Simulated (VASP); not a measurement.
## BiN with optB86b-vdW: from relaxation to properties

What structure does BiN take at this level, and what are its properties? The steps: full relaxation (optB86b-vdW), second relaxation, density, ELF and potential (optB86b-vdW), band structure (optB86b-vdW), density of states (optB86b-vdW), dielectric tensor and Born charges (optB86b-vdW) and total and projected DOS (optB86b-vdW), changed input. The cell is invented: it takes the structure of COD entry 9008670, LuN (space group 225 there), with some of its atoms replaced by other elements, volume scaled by an estimate. It may not be a known or stable phase.

Calculated with VASP 6.6.1; optB86b-vdW; plane waves and PAW (Bi_d, N); invented cell.

## (1) The structure

Before any relaxation, the start is as follows. It takes space group Fm-3m (No. 225, cubic). The conventional cell has a = 5.253 Å, b = 5.253 Å, c = 5.253 Å, α = 90.00°, β = 90.00°, γ = 90.00°. Bi has 6 N at 2.63 Å nearest. N has 6 Bi at 2.63 Å nearest. It derives from LuN. it takes the structure of COD entry 9008670, LuN (space group 225 there), with some of its atoms replaced by other elements, volume scaled by an estimate. Farther neighbours and most contacts between anions are not listed.

Coordinates:

```cif
data_structure
_symmetry_space_group_name_H-M 'P 1'
_symmetry_Int_Tables_number 1
_cell_length_a 3.7143
_cell_length_b 3.7143
_cell_length_c 3.7143
_cell_angle_alpha 60.000
_cell_angle_beta 60.000
_cell_angle_gamma 60.000
_cell_volume 36.23
loop_
_atom_site_label
_atom_site_type_symbol
_atom_site_fract_x
_atom_site_fract_y
_atom_site_fract_z
_atom_site_occupancy
Bi1 Bi 0.00000 0.00000 0.00000 1
N2 N 0.50000 0.50000 0.50000 1
```

## (2) Full relaxation (optB86b-vdW)

The start need not lie at this functional's minimum. ISIF = 3 frees volume, shape and positions, and EDIFFG sets the threshold on forces and stress at which the search stops. optB86b-vdW pairs nonlocal correlation with a less repulsive exchange of B86b form. LUSE_VDW switches on a nonlocal correlation term for dispersion.

The input, INCAR:

```
SYSTEM = BiN
PREC = Accurate
ENCUT = 520
EDIFF = 1E-06
NELM = 100
ISMEAR = -1
SIGMA = 0.05
LREAL = .FALSE.
ALGO = Normal
GGA = MK
AGGAC = 0
LUSE_VDW = .TRUE.
PARAM1 = 0.1234
PARAM2 = 1
LASPH = .TRUE.
LORBIT = 11
LWAVE = .FALSE.
LCHARG = .FALSE.
IBRION = 2
NSW = 60
ISIF = 3
EDIFFG = -0.01
```

The input, POSCAR:

```
BiN
1.0
    0.0000000000      2.6263860000      2.6263860000
    2.6263860000      0.0000000000      2.6263860000
    2.6263860000      2.6263860000      0.0000000000
Bi N
1 1
Direct
    0.0000000000      0.0000000000      0.0000000000
    0.5000000000      0.5000000000      0.5000000000
```

The input, KPOINTS:

```
Automatic mesh
0
Gamma
7 7 7
0 0 0
```

The projector-augmented-wave data sets are Bi_d and N (PBE family, release 64).

Launch:

```
$ mpirun -np 1 vasp_std
```

Output:

```text
[banner, memory and clock lines left out]
running    1 mpi-ranks, on    1 nodes
 distrk:  each k-point on    1 cores,    1 groups
 distr:  one band on    1 cores,    1 groups

 POSCAR found type information on POSCAR BiN
 POSCAR found :  2 types and       2 ions
|                                                                             |
|               ----> ADVICE to this user running VASP <----                  |
|                                                                             |
|     You have switched on vdW-DFT.                                           |
|     This routine was written and supplied by Jiri Klimes. We recommend      |
|     that you carefully read and cite the following publications:            |
|       J. Klimes, D.R. Bowler, A. Michelides                                 |
|          J. Phys.: Cond Matt. 22 022201 (2010)                              |
|       J. Klimes, D.R. Bowler, A. Michelides                                 |
|          Phys. Rev. B. 83, 195131 (2011)                                    |
|     and references therein.                                                 |
|                                                                             |

|                                                                             |
|               ----> ADVICE to this user running VASP <----                  |
|                                                                             |
|     You enforced a specific xc type in the INCAR file but a different       |
|     [... a line on the potential file left out ...]
|     I HOPE YOU KNOW WHAT YOU ARE DOING!                                     |
|                                                                             |

 LDA part: xc-table for (Slater+PW92), standard interpolation
 POSCAR, INCAR and KPOINTS ok, starting setup
 FFT: planning ... GRIDC
 FFT: planning ... GRID_SOFT
 FFT: planning ... GRID
 WAVECAR not read
 entering main loop
       N       E                     dE             d eps       ncg     rms          rms(c)
DAV:   1     0.165094502868E+03    0.16509E+03   -0.11203E+04   566   0.171E+03
DAV:   2     0.397045779259E+01   -0.16112E+03   -0.15761E+03   656   0.413E+02
DAV:   3    -0.805881943236E+01   -0.12029E+02   -0.11688E+02   668   0.111E+02
DAV:   4    -0.832737750894E+01   -0.26856E+00   -0.26836E+00   618   0.190E+01
DAV:   5    -0.833552759229E+01   -0.81501E-02   -0.81500E-02   772   0.307E+00    0.831E+00
DAV:   6    -0.671832932192E+01    0.16172E+01   -0.22439E+01   770   0.270E+01    0.550E+00
DAV:   7    -0.625341745671E+01    0.46491E+00   -0.38629E+00   660   0.986E+00    0.157E+00
DAV:   8    -0.627581472006E+01   -0.22397E-01   -0.37840E-01   560   0.540E+00    0.172E+00
DAV:   9    -0.624425455519E+01    0.31560E-01   -0.59479E-02   568   0.217E+00    0.210E-01
DAV:  10    -0.624529474428E+01   -0.10402E-02   -0.72152E-03   590   0.566E-01    0.270E-01
DAV:  11    -0.624456832534E+01    0.72642E-03   -0.16963E-03   566   0.322E-01    0.226E-02
DAV:  12    -0.624456025714E+01    0.80682E-05   -0.75105E-05   686   0.674E-02    0.432E-03
DAV:  13    -0.624456095861E+01   -0.70147E-06   -0.41944E-06   570   0.221E-02
   1 F= -.62445610E+01 E0= -.62442776E+01  d E =-.624456E+01
 curvature:   0.00 expect dE= 0.000E+00 dE for cont linesearch  0.000E+00
 trial: gam= 0.00000 g(F)=  0.632E-60 g(S)=  0.277E+00 ort = 0.000E+00 (trialstep = 0.100E+01)
 search vector abs. value=  0.277E+00
 bond charge predicted
       N       E                     dE             d eps       ncg     rms          rms(c)
DAV:   1    -0.104505019633E+02   -0.42059E+01   -0.10160E+02   674   0.157E+02    0.122E+01
DAV:   2    -0.681420842648E+01    0.36363E+01   -0.91975E+00   674   0.560E+01    0.411E+00
DAV:   3    -0.627041660486E+01    0.54379E+00   -0.19473E+00   710   0.282E+01    0.121E+00
DAV:   4    -0.624981035501E+01    0.20606E-01   -0.22699E-01   746   0.614E+00    0.358E-01
DAV:   5    -0.625843708615E+01   -0.86267E-02   -0.25459E-02   568   0.134E+00    0.152E-01
DAV:   6    -0.625903706530E+01   -0.59998E-03   -0.18500E-03   812   0.528E-01    0.638E-02
DAV:   7    -0.625897464193E+01    0.62423E-04   -0.22744E-04   578   0.133E-01    0.512E-03
DAV:   8    -0.625897585312E+01   -0.12112E-05   -0.12159E-05   644   0.310E-02    0.407E-03
DAV:   9    -0.625897565717E+01    0.19595E-06   -0.12074E-06   286   0.826E-03
   2 F= -.62589757E+01 E0= -.62586702E+01  d E =-.144147E-01
[...]
3 F= -.63237589E+01 E0= -.63234896E+01  d E =-.791979E-01
 curvature:  -0.25 expect dE=-0.155E-04 dE for cont linesearch -0.155E-04
 ZBRENT: interpolating
 opt :   0.5513  next Energy=    -6.323773 (dE=-0.792E-01)
 bond charge predicted
       N       E                     dE             d eps       ncg     rms          rms(c)
DAV:   1    -0.632422144749E+01   -0.46333E-03   -0.12970E-02   674   0.207E+00    0.124E-01
DAV:   2    -0.632383107432E+01    0.39037E-03   -0.87757E-04   668   0.496E-01    0.448E-02
DAV:   3    -0.632376173816E+01    0.69336E-04   -0.24816E-04   764   0.286E-01    0.124E-02
DAV:   4    -0.632375936980E+01    0.23684E-05   -0.26874E-05   738   0.639E-02    0.394E-03
DAV:   5    -0.632376125770E+01   -0.18879E-05   -0.32738E-06   560   0.140E-02    0.115E-03
DAV:   6    -0.632376139762E+01   -0.13992E-06   -0.16381E-07   280   0.768E-03
   4 F= -.63237614E+01 E0= -.63234924E+01  d E =-.792004E-01
 curvature:  -0.22 expect dE=-0.632E-05 dE for cont linesearch -0.632E-05
 trial: gam= 0.00000 g(F)=  0.117E-60 g(S)=  0.284E-04 ort =-0.281E-02 (trialstep = 0.910E+00)
 search vector abs. value=  0.284E-04
 reached required accuracy - stopping structural energy minimisation
```

Wall time 5.1 min (1 MPI rank of AMD EPYC 7R43, shared host); peak memory 0.28 GiB.

Lines that name or quote the potential files are left out of all logs, and their timing lines are given in words.

OUTCAR, selected parts (step 2):

```text
ion  position               nearest neighbor table
   1  0.000  0.000  0.000-   2 2.63   2 2.63   2 2.63   2 2.63   2 2.63   2 2.63
   2  0.500  0.500  0.500-   1 2.63   1 2.63   1 2.63   1 2.63   1 2.63   1 2.63

  LATTYP: Found a face centered cubic cell.
 ALAT       =     5.2527720000

 Subroutine GETGRP returns: Found 48 space group operations
 (whereof 48 operations were pure point group operations)

The static configuration has the point symmetry O_h .

 Found     20 irreducible k-points:

   k-points           NKPTS =     20   k-points in BZ     NKDIM =     20   number of bands    NBANDS=     14

   dimension x,y,z NGX =    28 NGY =   28 NGZ =   28
   dimension x,y,z NGXF=    56 NGYF=   56 NGZF=   56

   ENCUT  =  520.0 eV  38.22 Ry    6.18 a.u.   6.91  6.91  6.91*2*pi/ulx,y,z

   NELECT =      20.0000    total number of electrons

 k-points in reciprocal lattice and weights: Automatic mesh
   0.00000000  0.00000000  0.00000000       0.003
   0.14285714  0.00000000  0.00000000       0.023
   0.28571429  0.00000000  0.00000000       0.023
   0.42857143  0.00000000  0.00000000       0.023
   0.14285714  0.14285714  0.00000000       0.017
   0.28571429  0.14285714  0.00000000       0.070
   0.42857143  0.14285714  0.00000000       0.070
  -0.42857143  0.14285714  0.00000000       0.070
  -0.28571429  0.14285714  0.00000000       0.070
[...]
-0.42857143  0.42857143  0.14285714       0.070
  -0.28571429  0.42857143  0.14285714       0.070

 average (electrostatic) potential at core
       1-102.2414       2 -59.7345

 E-fermi :   9.0849

 k-point     1 :       0.0000    0.0000    0.0000
  band No.  band energies     occupation
    ...
      6      -7.5983      2.00000
      7       1.5970      2.00000
      8       6.6715      2.00000
      9       6.6715      2.00000
     10       6.6715      2.00000
     11      15.0825      0.00000
     12      15.0825      0.00000
     13      15.0825      0.00000
     14      17.9342      0.00000

 k-point     2 :       0.1429    0.0000    0.0000
  band No.  band energies     occupation
    ...
      6      -7.2986      2.00000
      7       0.8975      2.00000
      8       6.7538      2.00000
      9       6.7538      2.00000
     10       7.0720      2.00000
     11      13.0935      0.00000
     12      14.1376      0.00000
     13      14.1376      0.00000
     14      16.9530      0.00000

 k-point     3 :       0.2857    0.0000    0.0000
  band No.  band energies     occupation
    ...
      6      -6.4357      2.00000
      7      -0.6860      2.00000
      8       6.9819      2.00000
      9       6.9819      2.00000
     10       7.7033      2.00000
     11      10.7797      0.00000
     12      12.5694      0.00000
     13      12.5694      0.00000
     14      17.0504      0.00000

Total vdW correction in eV:      3.1512078

  Total        0.0198132      0.0198132      0.0198132      0.0000000     -0.0000000      0.0000000
  in kB        0.9482353      0.9482353      0.9482353      0.0000000     -0.0000000      0.0000000
  external PRESSURE =       0.9482353 kB  Pullay stress =       0.0000000 kB

  energy-cutoff  :      520.00
  volume of cell :       33.48
      direct lattice vectors                 reciprocal lattice vectors
     0.000000000  2.558036162  2.558036162    -0.195462444  0.195462444  0.195462444
     2.558036162 -0.000000000  2.558036162     0.195462444 -0.195462444  0.195462444
     2.558036162  2.558036162 -0.000000000     0.195462444  0.195462444 -0.195462444

 POSITION                                       TOTAL-FORCE (eV/Angst)
 -----------------------------------------------------------------------------------
      2.55804     -0.00000      2.55804         0.000000      0.000000     -0.000000
      2.55804      2.55804      2.55804        -0.000000     -0.000000      0.000000
 -----------------------------------------------------------------------------------
    total drift:                                0.000000      0.000000      0.000000

  FREE ENERGIE OF THE ION-ELECTRON SYSTEM (eV)
  ---------------------------------------------------
  free  energy   TOTEN  =        -6.3237613976 eV

  energy  without entropy=       -6.3232234969  energy(sigma->0) =       -6.32349245

Total vdW correction in eV:      3.1512290

 reached required accuracy - stopping structural energy minimisation

 total charge
# of ion       s       p       d       tot
------------------------------------------
    1        1.628   1.002   9.999  12.629
    2        1.300   2.238   0.000   3.538
--------------------------------------------------
tot          2.928   3.240   9.999  16.167

[... 3 further parts left out ...]
```

CONTCAR:

```
BiN
   1.00000000000000
     0.0000000000000000    2.5580361622058718    2.5580361622058718
     2.5580361622058718   -0.0000000000000000    2.5580361622058718
     2.5580361622058718    2.5580361622058718   -0.0000000000000000
  Bi              N
     1     1
Direct
     0.0000000000000000    1.0000000000000000    0.0000000000000000
     0.5000000000000000    0.5000000000000000    0.5000000000000000
```

The gap is read on the k-mesh alone, so it is an upper bound where the band edges lie off the mesh. The PAW data sets were made with PBE, which is usual practice but a small mismatch for other functionals. The run keeps the 48 symmetry operations of its start, so it cannot find a distortion of lower symmetry.

The steps of the relaxation:

```tsv
step	energy less that of the first step (eV)	largest force (eV/Å)	pressure (GPa)	volume (Å³)
1	0.0000	0.0000	-8.65	36.23
2	-0.0144	0.0000	10.17	31.34
3	-0.0792	0.0000	-0.14	33.53
4	-0.0792	0.0000	0.09	33.48
```

```tsv
conventional cell, symmetrised	before	after	change
a (Å)	5.253	5.116	-2.6 %
b (Å)	5.253	5.116	-2.6 %
c (Å)	5.253	5.116	-2.6 %
volume (Å³/atom)	18.12	16.74	-7.6 %
```

Final coordinates:

```cif
data_structure
_symmetry_space_group_name_H-M 'P 1'
_symmetry_Int_Tables_number 1
_cell_length_a 3.6176
_cell_length_b 3.6176
_cell_length_c 3.6176
_cell_angle_alpha 60.000
_cell_angle_beta 60.000
_cell_angle_gamma 60.000
_cell_volume 33.48
loop_
_atom_site_label
_atom_site_type_symbol
_atom_site_fract_x
_atom_site_fract_y
_atom_site_fract_z
_atom_site_occupancy
Bi1 Bi 0.00000 0.00000 0.00000 1
N2 N 0.50000 0.50000 0.50000 1
```

Numbers from this step:

```
electrons                       : 20
bands                           : 14
irreducible k-points            : 20
symmetry operations             : 48
free energy (TOTEN)             : -6.324 eV
energy at zero smearing         : -6.323 eV
Fermi energy                    : 9.085 eV
pressure                        : 0.09482 GPa
metallic                        : no
valence top at k                : -0.2857, 0.1429, 0
conduction bottom at k          : -0.2857, 0.1429, 0
least direct gap at k           : -0.2857, 0.1429, 0
SCF cycles over all ionic steps : 36
gap on the k-mesh               : 0.5061 eV
least direct gap on the k-mesh  : 0.5061 eV
```

It ends with forces that vanish by symmetry and a pressure of 0.09 GPa.

(Part 1 of 4 ends here.)

[Lines on the potential files, build, host, timing and source positions are cut from VASP's logs without a mark.]

[Logs are printed without paths, hosts, clocks, repeated set-up lines and the standing remarks that a program may print on its own settings, such as how far it seeks lower states.]

[Hosts, paths, dates, database ids (printed as entryN), source tags and the programs' standing remarks are cut or masked in the printed files.]

[A measured line is paired with the nearest computed mode of its activity, which favours agreement.]

[In band tables of VASP the shares of atoms and orbitals are scaled to a sum of 1 inside the atoms' spheres.]
